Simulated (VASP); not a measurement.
# Si (I4_1/amd) in VASP: a series of runs

Si is run at these levels: PBE; tasks: single point.

All numbers are computed with VASP 6.6.1; they aren't measurements. Logs are shortened: lines on timing, memory, paths and dates and some standing lists are left out, and cuts for length are marked.

**1. The cell of the first run**

Symmetry: I4_1/amd, No. 141, tetragonal system. Conventional cell: a = 3.868 Å, b = 3.868 Å, c = 5.689 Å, α = 90.00°, β = 90.00°, γ = 90.00°. Si (site symmetry -4m2) has 4 Si at 2.40 Å within 3.2 Å.

**2. Single point, PBE (strain +0.000 along x and y, +0.040 along z)**

Contents of INCAR:

```
PREC = Accurate ; ENCUT = 520
EDIFF = 1E-6 ; ISMEAR = 0
SIGMA = 0.05 ; LREAL = False
LASPH = True ; NELM = 80
ALGO = Normal ; ISIF = 2
LWAVE = False ; LCHARG = False
GGA = PE ; NBANDS = 11
```

Contents of KPOINTS:

```
regular mesh
0
Gamma
  8 8 8
```

Contents of POSCAR:

```
Si
1.0
    0.0000000000      2.7348811941      2.8442764419
    2.7348811941      0.0000000000      2.8442764419
    2.7348811941      2.7348811941      0.0000000000
Si
2
Direct
    0.5000000000      0.5000000000      0.5000000000
    0.7500000000      0.7500000000      0.7500000000
```

Potentials or basis: VASP PAW PBE potentials, release 64 (Si).

Started as:

```bash
cat potpaw_PBE.64/Si/POTCAR > POTCAR
mpirun -np 1 vasp_std > vasp.out
```

OUTCAR:

```text
PREC = Accurate
   ENCUT = 520
   EDIFF = 1E-6
   ISMEAR = 0
   LREAL = False
   LASPH = True
   NELM = 80
   ISIF = 2
   GGA = PE

 ion  position               nearest neighbor table
   1  0.500  0.500  0.500-   2 2.40   2 2.40   2 2.40   2 2.40
   2  0.750  0.750  0.750-   1 2.40   1 2.40   1 2.40   1 2.40

  LATTYP: Found a body centered tetragonal cell.
 ALAT       =     3.8677060762
 C/A-ratio  =     1.4707821049

  Lattice vectors:

 A1 = (  -2.7348811941,   0.0000000000,   2.8442764419)
 A2 = (   2.7348811941,   0.0000000000,   2.8442764419)
 A3 = (   0.0000000000,   2.7348811941,  -2.8442764419)

Analysis of symmetry for initial positions (statically):
=====================================================================
 Subroutine PRICEL returns:
 Original cell was already a primitive cell.

 Routine SETGRP: Setting up the symmetry group for a
 body centered tetragonal supercell.

 Subroutine GETGRP returns: Found 16 space group operations
 (whereof  8 operations were pure point group operations)
 out of a pool of 16 trial point group operations.

The static configuration has the point symmetry D_2d.
 The point group associated with its full space group is D_4h.

Analysis of symmetry for dynamics (positions and initial velocities):
=====================================================================
 Subroutine PRICEL returns:
 Original cell was already a primitive cell.

 Routine SETGRP: Setting up the symmetry group for a
 body centered tetragonal supercell.

 Subroutine GETGRP returns: Found 16 space group operations
 (whereof  8 operations were pure point group operations)
 out of a pool of 16 trial point group operations.

The dynamic configuration has the point symmetry D_2d.
 The point group associated with its full space group is D_4h.

 Subroutine INISYM returns: Found 16 space group operations
 (whereof  8 operations are pure point group operations),
 and found     1 'primitive' translations

----------------------------------------------------------------------------------------

                                     Primitive cell

  volume of cell :      42.5480

  direct lattice vectors                    reciprocal lattice vectors
     0.000000000  2.734881194  2.844276442    -0.182823298  0.182823298  0.175791633
     2.734881194  0.000000000  2.844276442     0.182823298 -0.182823298  0.175791633
     2.734881194  2.734881194  0.000000000     0.182823298  0.182823298 -0.175791633

  length of vectors
     3.945818499  3.945818499  3.867706076     0.312652227  0.312652227  0.312652227

  position of ions in fractional coordinates (direct lattice)
     0.500000000  0.500000000  0.500000000
     0.750000000  0.750000000  0.750000000

  ion indices of the primitive-cell ions
   primitive index   ion index
                 1           1
                 2           2

----------------------------------------------------------------------------------------

 KPOINTS: regular mesh

Automatic generation of k-mesh.
 Grid dimensions read from file:
 generate k-points for:    8    8    8

 Generating k-lattice:

  Cartesian coordinates                     Fractional coordinates (reciprocal lattice)
    -0.022852912  0.022852912  0.021973954     0.125000000  0.000000000  0.000000000
     0.022852912 -0.022852912  0.021973954     0.000000000  0.125000000  0.000000000
     0.022852912  0.022852912 -0.021973954     0.000000000  0.000000000  0.125000000

  Length of vectors
     0.039081528  0.039081528  0.039081528

  Shift w.r.t. Gamma in fractional coordinates (k-lattice)
     0.000000000  0.000000000  0.000000000

 Subroutine IBZKPT returns following result:
 ===========================================

 Found     59 irreducible k-points:

 Following reciprocal coordinates:
            Coordinates               Weight
  0.000000  0.000000  0.000000      1.000000
  0.125000  0.000000  0.000000      8.000000
  0.250000  0.000000  0.000000      8.000000
  0.375000  0.000000  0.000000      8.000000
  0.500000  0.000000  0.000000      4.000000
  0.125000  0.125000  0.000000      2.000000
[... 16 lines left out ...]
  0.250000  0.000000  0.125000     16.000000
  0.375000  0.000000  0.125000     16.000000
 [... further k-points ...]
   k-points           NKPTS =     59   k-points in BZ     NKDIM =     59   number of bands    NBANDS=     11
   number of dos      NEDOS =    301   number of ions     NIONS =      2
   total plane-waves  NPLWV =  27000
   dimension x,y,z NGX =    30 NGY =   30 NGZ =   30
   dimension x,y,z NGXF=    60 NGYF=   60 NGZF=   60
   ions per type =               2
   NGX,Y,Z   is equivalent  to a cutoff of  12.64, 12.64, 12.89 a.u.
   NGXF,Y,Z  is equivalent  to a cutoff of  25.28, 25.28, 25.79 a.u.
 SYSTEM =  unknown system
   PREC   = accura    normal or accurate (medium, high low for compatibility)
   ISTART =      0    job   : 0-new  1-cont  2-samecut
   ICHARG =      2    charge: 1-file 2-atom 10-const
   ISPIN  =      1    spin polarized calculation?
   LNONCOLLINEAR =      F non collinear calculations
   LSORBIT =      F    spin-orbit coupling
   LASPH  =      T    aspherical Exc in radial PAW
   ENCUT  =  520.0 eV  38.22 Ry    6.18 a.u.   7.34  7.34  7.19*2*pi/ulx,y,z
   NELM   =     80;   NELMIN=  2; NELMDL= -5     # of ELM steps
   EDIFF  = 0.1E-05   stopping-criterion for ELM
   LREAL  =      F    real-space projection
   EDIFFG = 0.1E-04   stopping-criterion for IOM
   NSW    =      0    number of steps for IOM
   IBRION =     -1    ionic relax: 0-MD 1-quasi-New 2-CG
   NFREE  =      0    steps in history (QN), initial steepest desc. (CG)
   ISIF   =      2    stress and relaxation
   ISYM   =      2    0-nonsym 1-usesym 2-fastsym
   POTIM  = 0.5000    time-step for ionic-motion
   TEBEG  =    0.0;   TEEND  =   0.0 temperature during run
   PSTRESS=    0.0 pullay stress
   NELECT =       8.0000    total number of electrons
   NUPDOWN=      -1.0000    fix difference up-down
   EMIN   =  10.00;   EMAX   =-10.00  energy-range for DOS
   EFERMI =   0.00;   METHOD = LEGACY
   ISMEAR =     0;   SIGMA  =   0.05  broadening in eV -4-tet -1-fermi 0-gaus
   EFERMI_NEDOS =   21; number of points for ismear=-14 and -15
   IALGO  =     38    algorithm
   IMIX   =      4    mixing-type and parameters
     AMIX     =   0.40;   BMIX     =  1.00
     AMIX_MAG =   1.60;   BMIX_MAG =  1.00
  volume/ion in A,a.u.               =      21.27       143.56
  Fermi-wavevector in a.u.,A,eV,Ry     =   0.937876  1.772328 11.967830  0.879611
  Thomas-Fermi vector in A             =   2.065031
   LORBIT       =      0    0 simple, 1 ext, 2 COOP (PROOUT), +10 PAW based schemes
   GGA     = PE    functional components
   LHFCALC =     F    Hartree Fock is set to
   AEXX    =    0.0000 exact exchange contribution
   IVDW    =     0    specifies the selected vdW correction
   LEPSILON=     F    determine dielectric tensor
   LRPA    =     F    only Hartree local field effects (RPA)
 non-spin polarized calculation
 Gauss-broadening in eV      SIGMA  =   0.05
  energy-cutoff  :      520.00
  volume of cell :       42.55
 maximum number of plane-waves:      1162
 NGX is ok and might be reduce to    30
   NGX = 15   NGY = 15   NGZ = 15

 number of electron       8.0000000 magnetization

 Free energy of the ion-electron system (eV)
  ---------------------------------------------------
  ext. energy  EPLUGINS =         0.00000000
  ---------------------------------------------------
  free energy    TOTEN  =       -10.81516243 eV

  energy without entropy =      -10.81516243  energy(sigma->0) =      -10.81516243

 E-fermi :   5.5460     XC(G=0):  -9.1741

 val. band max:        5.3265788948   @ k =   0.0000   0.0000   0.0000
 cond. band min:       5.8318415296   @ k =   0.3750   0.0000   0.3750
 fundamental gap:      0.5052626348
 Fermi energy:         5.5460011646

 k-point     1 :       0.0000    0.0000    0.0000
  band No.  band energies     occupation
      1      -6.3191      2.00000
      2       5.0451      2.00000
      3       5.3266      2.00000
      4       5.3266      2.00000
      5       7.7280      0.00000
      6       7.7280      0.00000
      7       7.8735      0.00000
      8       7.8977      0.00000
      9      12.5683      0.00000
     10      12.9563      0.00000
     11      13.2627      0.00000

 k-point     2 :       0.1250    0.0000    0.0000
  band No.  band energies     occupation
      1      -6.1253      2.00000
      2       3.6407      2.00000
      3       4.8592      2.00000
      4       5.0708      2.00000
      5       7.5205      0.00000
      6       8.1365      0.00000
      7       8.2227      0.00000
      8       9.4301      0.00000
      9      12.1883      0.00000
     10      12.7331      0.00000
     11      13.7122      0.00000

 k-point     3 :       0.2500    0.0000    0.0000
  band No.  band energies     occupation
      1      -5.5613      2.00000
      2       1.4115      2.00000
      3       4.3726      2.00000
      4       4.6543      2.00000
      5       7.0176      0.00000
      6       8.6679      0.00000
      7       8.7265      0.00000
      8      11.6180      0.00000
      9      12.3446      0.00000
     10      12.4988      0.00000
     11      14.0750      0.00000

 k-point     4 :       0.3750    0.0000    0.0000
  band No.  band energies     occupation
      1      -4.7216      2.00000
      2      -0.5061      2.00000
      3       4.0284      2.00000
      4       4.3673      2.00000
      5       6.6416      0.00000
      6       8.6078      0.00000
      7       8.8040      0.00000
      8      12.9769      0.00000
      9      13.6068      0.00000
     10      13.6843      0.00000
     11      14.5291      0.00000
[... 239 lines left out ...]
 k-point    22 :       0.1250    0.0000    0.1250
  band No.  band energies     occupation
      1      -6.0542      2.00000
      2       3.9160      2.00000
      3       4.3394      2.00000
      4       4.5172      2.00000
      5       7.1819      0.00000
      6       8.7092      0.00000
      7       9.0213      0.00000
      8       9.0721      0.00000
      9      11.9008      0.00000
     10      13.0281      0.00000
     11      14.0339      0.00000

 k-point    23 :       0.2500    0.0000    0.1250
  band No.  band energies     occupation
      1      -5.6046      2.00000
      2       2.0629      2.00000
      3       3.8924      2.00000
      4       4.1053      2.00000
      5       7.2732      0.00000
      6       8.6569      0.00000
      7       9.5971      0.00000
      8       9.9899      0.00000
      9      12.4505      0.00000
     10      13.2679      0.00000
     11      15.0025      0.00000

 k-point    24 :       0.3750    0.0000    0.1250
  band No.  band energies     occupation
      1      -4.8323      2.00000
      2       0.0936      2.00000
      3       3.4777      2.00000
      4       3.7182      2.00000
      5       7.3062      0.00000
      6       8.7898      0.00000
      7       9.6225      0.00000
      8      10.5356      0.00000
      9      14.2819      0.00000
     10      14.4040      0.00000
     11      14.9564      0.00000

 [... further k-points ...]
[... 5 lines left out ...]
  --------------------------------------------------------------------------------------
  -------------------------------------------------------------------------------------
  Total       -0.5185517     -0.5185517     -1.5753786      0.0000000      0.0000000      0.0000000
  in kB      -19.5264769    -19.5264769    -59.3221377      0.0000000      0.0000000      0.0000000
  external PRESSURE =     -32.7916972 kB  Pullay stress =       0.0000000 kB

 VOLUME and BASIS-vectors are now :
 -----------------------------------------------------------------------------
  energy-cutoff  :      520.00
  volume of cell :       42.55
      direct lattice vectors                 reciprocal lattice vectors
     0.000000000  2.734881194  2.844276442    -0.182823298  0.182823298  0.175791633
     2.734881194  0.000000000  2.844276442     0.182823298 -0.182823298  0.175791633
     2.734881194  2.734881194  0.000000000     0.182823298  0.182823298 -0.175791633

 POSITION                                       TOTAL-FORCE (eV/Angst)
 -----------------------------------------------------------------------------------
      2.73488      2.73488      2.84428        -0.000000     -0.000000      0.000000
      4.10232      4.10232      4.26641         0.000000      0.000000     -0.000000
 -----------------------------------------------------------------------------------
    total drift:                                0.000000     -0.000000     -0.000000

  FREE ENERGIE OF THE ION-ELECTRON SYSTEM (eV)
  ---------------------------------------------------
  free  energy   TOTEN  =       -10.8151624325 eV

  energy  without entropy=      -10.8151624325  energy(sigma->0) =      -10.81516243
```

Run time: 20 s. Hardware: 1 thread of Intel Xeon Platinum 8259CL at 2.50GHz (Skylake/Cascade Lake), shared host; peak memory 0.16 GiB.

What came out:

```
Free energy            : -10.8152 eV
Pressure               : -3.3 GPa
Band gap on the k mesh : 0.51 eV, indirect (least direct gap 2.24 eV)
```

Levels at points of the mesh, in eV from the valence-band top:
| k point | band 1 | band 2 | band 3 | band 4 | band 5 | band 6 | band 7 | band 8 |
| --- | --- | --- | --- | --- | --- | --- | --- | --- |
| (0.00, 0.00, 0.00) | -11.65 | -0.28 | 0.00 | 0.00 | 2.40 | 2.40 | 2.55 | 2.57 |
| (0.50, 0.00, 0.00) | -9.46 | -6.79 | -1.42 | -1.06 | 1.18 | 3.19 | 3.41 | 7.56 |
| (0.50, 0.50, 0.00) | -7.86 | -7.86 | -2.60 | -2.60 | 0.93 | 0.93 | 9.52 | 9.52 |
| (0.50, 0.00, 0.50) | -7.65 | -7.65 | -2.88 | -2.88 | 0.63 | 0.63 | 9.33 | 9.33 |

Caveat: the cell differs from its parent crystal (strain +0.000 along x and y, +0.040 along z). A k mesh can miss the band edges.

**3. Single point, PBE (strain +0.040 along x and y, +0.080 along z)**

Contents of INCAR:

```
SYSTEM = Si
PREC = Accurate
ENCUT = 520
EDIFF = 1E-6
ISMEAR = 0
SIGMA = 0.05
LREAL = .False.
LASPH = .True.
NELM = 100
ALGO = Normal
ISIF = 2
LWAVE = .False.
LCHARG = .True.
GGA = PE
LELF = .True.
LVHAR = .True.
NBANDS = 11
```

Contents of KPOINTS:

```
regular mesh
0
Gamma
  8 8 8
  0 0 0
```

Contents of POSCAR:

```
Si
1.0
    0.0000000000      2.8442764419      2.9536716896
    2.8442764419      0.0000000000      2.9536716896
    2.8442764419      2.8442764419      0.0000000000
Si
2
Direct
    0.5000000000      0.5000000000      0.5000000000
    0.7500000000      0.7500000000      0.7500000000
```

Potentials or basis: VASP PAW PBE potentials, release 64 (Si).

Started as:

```bash
cat potpaw_PBE.64/Si/POTCAR > POTCAR
mpirun -np 1 vasp_std > vasp.out
```

It took 22 s on 1 thread of Intel Xeon Platinum 8259CL at 2.50GHz (Skylake/Cascade Lake), shared host; peak memory 0.17 GiB.

Results (log left out):

* Free energy: -10.5892 eV
* Pressure: -9.8 GPa
* Band gap on the k mesh: 0.68 eV, indirect (least direct gap 1.36 eV)

Stress tensor (GPa, compression positive):
```
 -8.64   0.00   0.00
  0.00  -8.64   0.00
  0.00   0.00 -12.19
```

Levels at points of the mesh, in eV from the valence-band top:
| k point | band 2 | band 3 | band 4 | band 5 | band 6 | band 7 |
| --- | --- | --- | --- | --- | --- | --- |
| (0.00, 0.00, 0.00) | -0.25 | 0.00 | 0.00 | 1.36 | 2.34 | 2.34 |
| (0.50, 0.00, 0.00) | -6.32 | -1.28 | -0.97 | 0.81 | 3.21 | 3.39 |
| (0.50, 0.50, 0.00) | -7.50 | -2.33 | -2.33 | 1.09 | 1.09 | 8.56 |
| (0.50, 0.00, 0.50) | -7.33 | -2.57 | -2.57 | 0.83 | 0.83 | 8.48 |

Caveat: the cell differs from its parent crystal (strain +0.040 along x and y, +0.080 along z). A k mesh can miss the band edges.
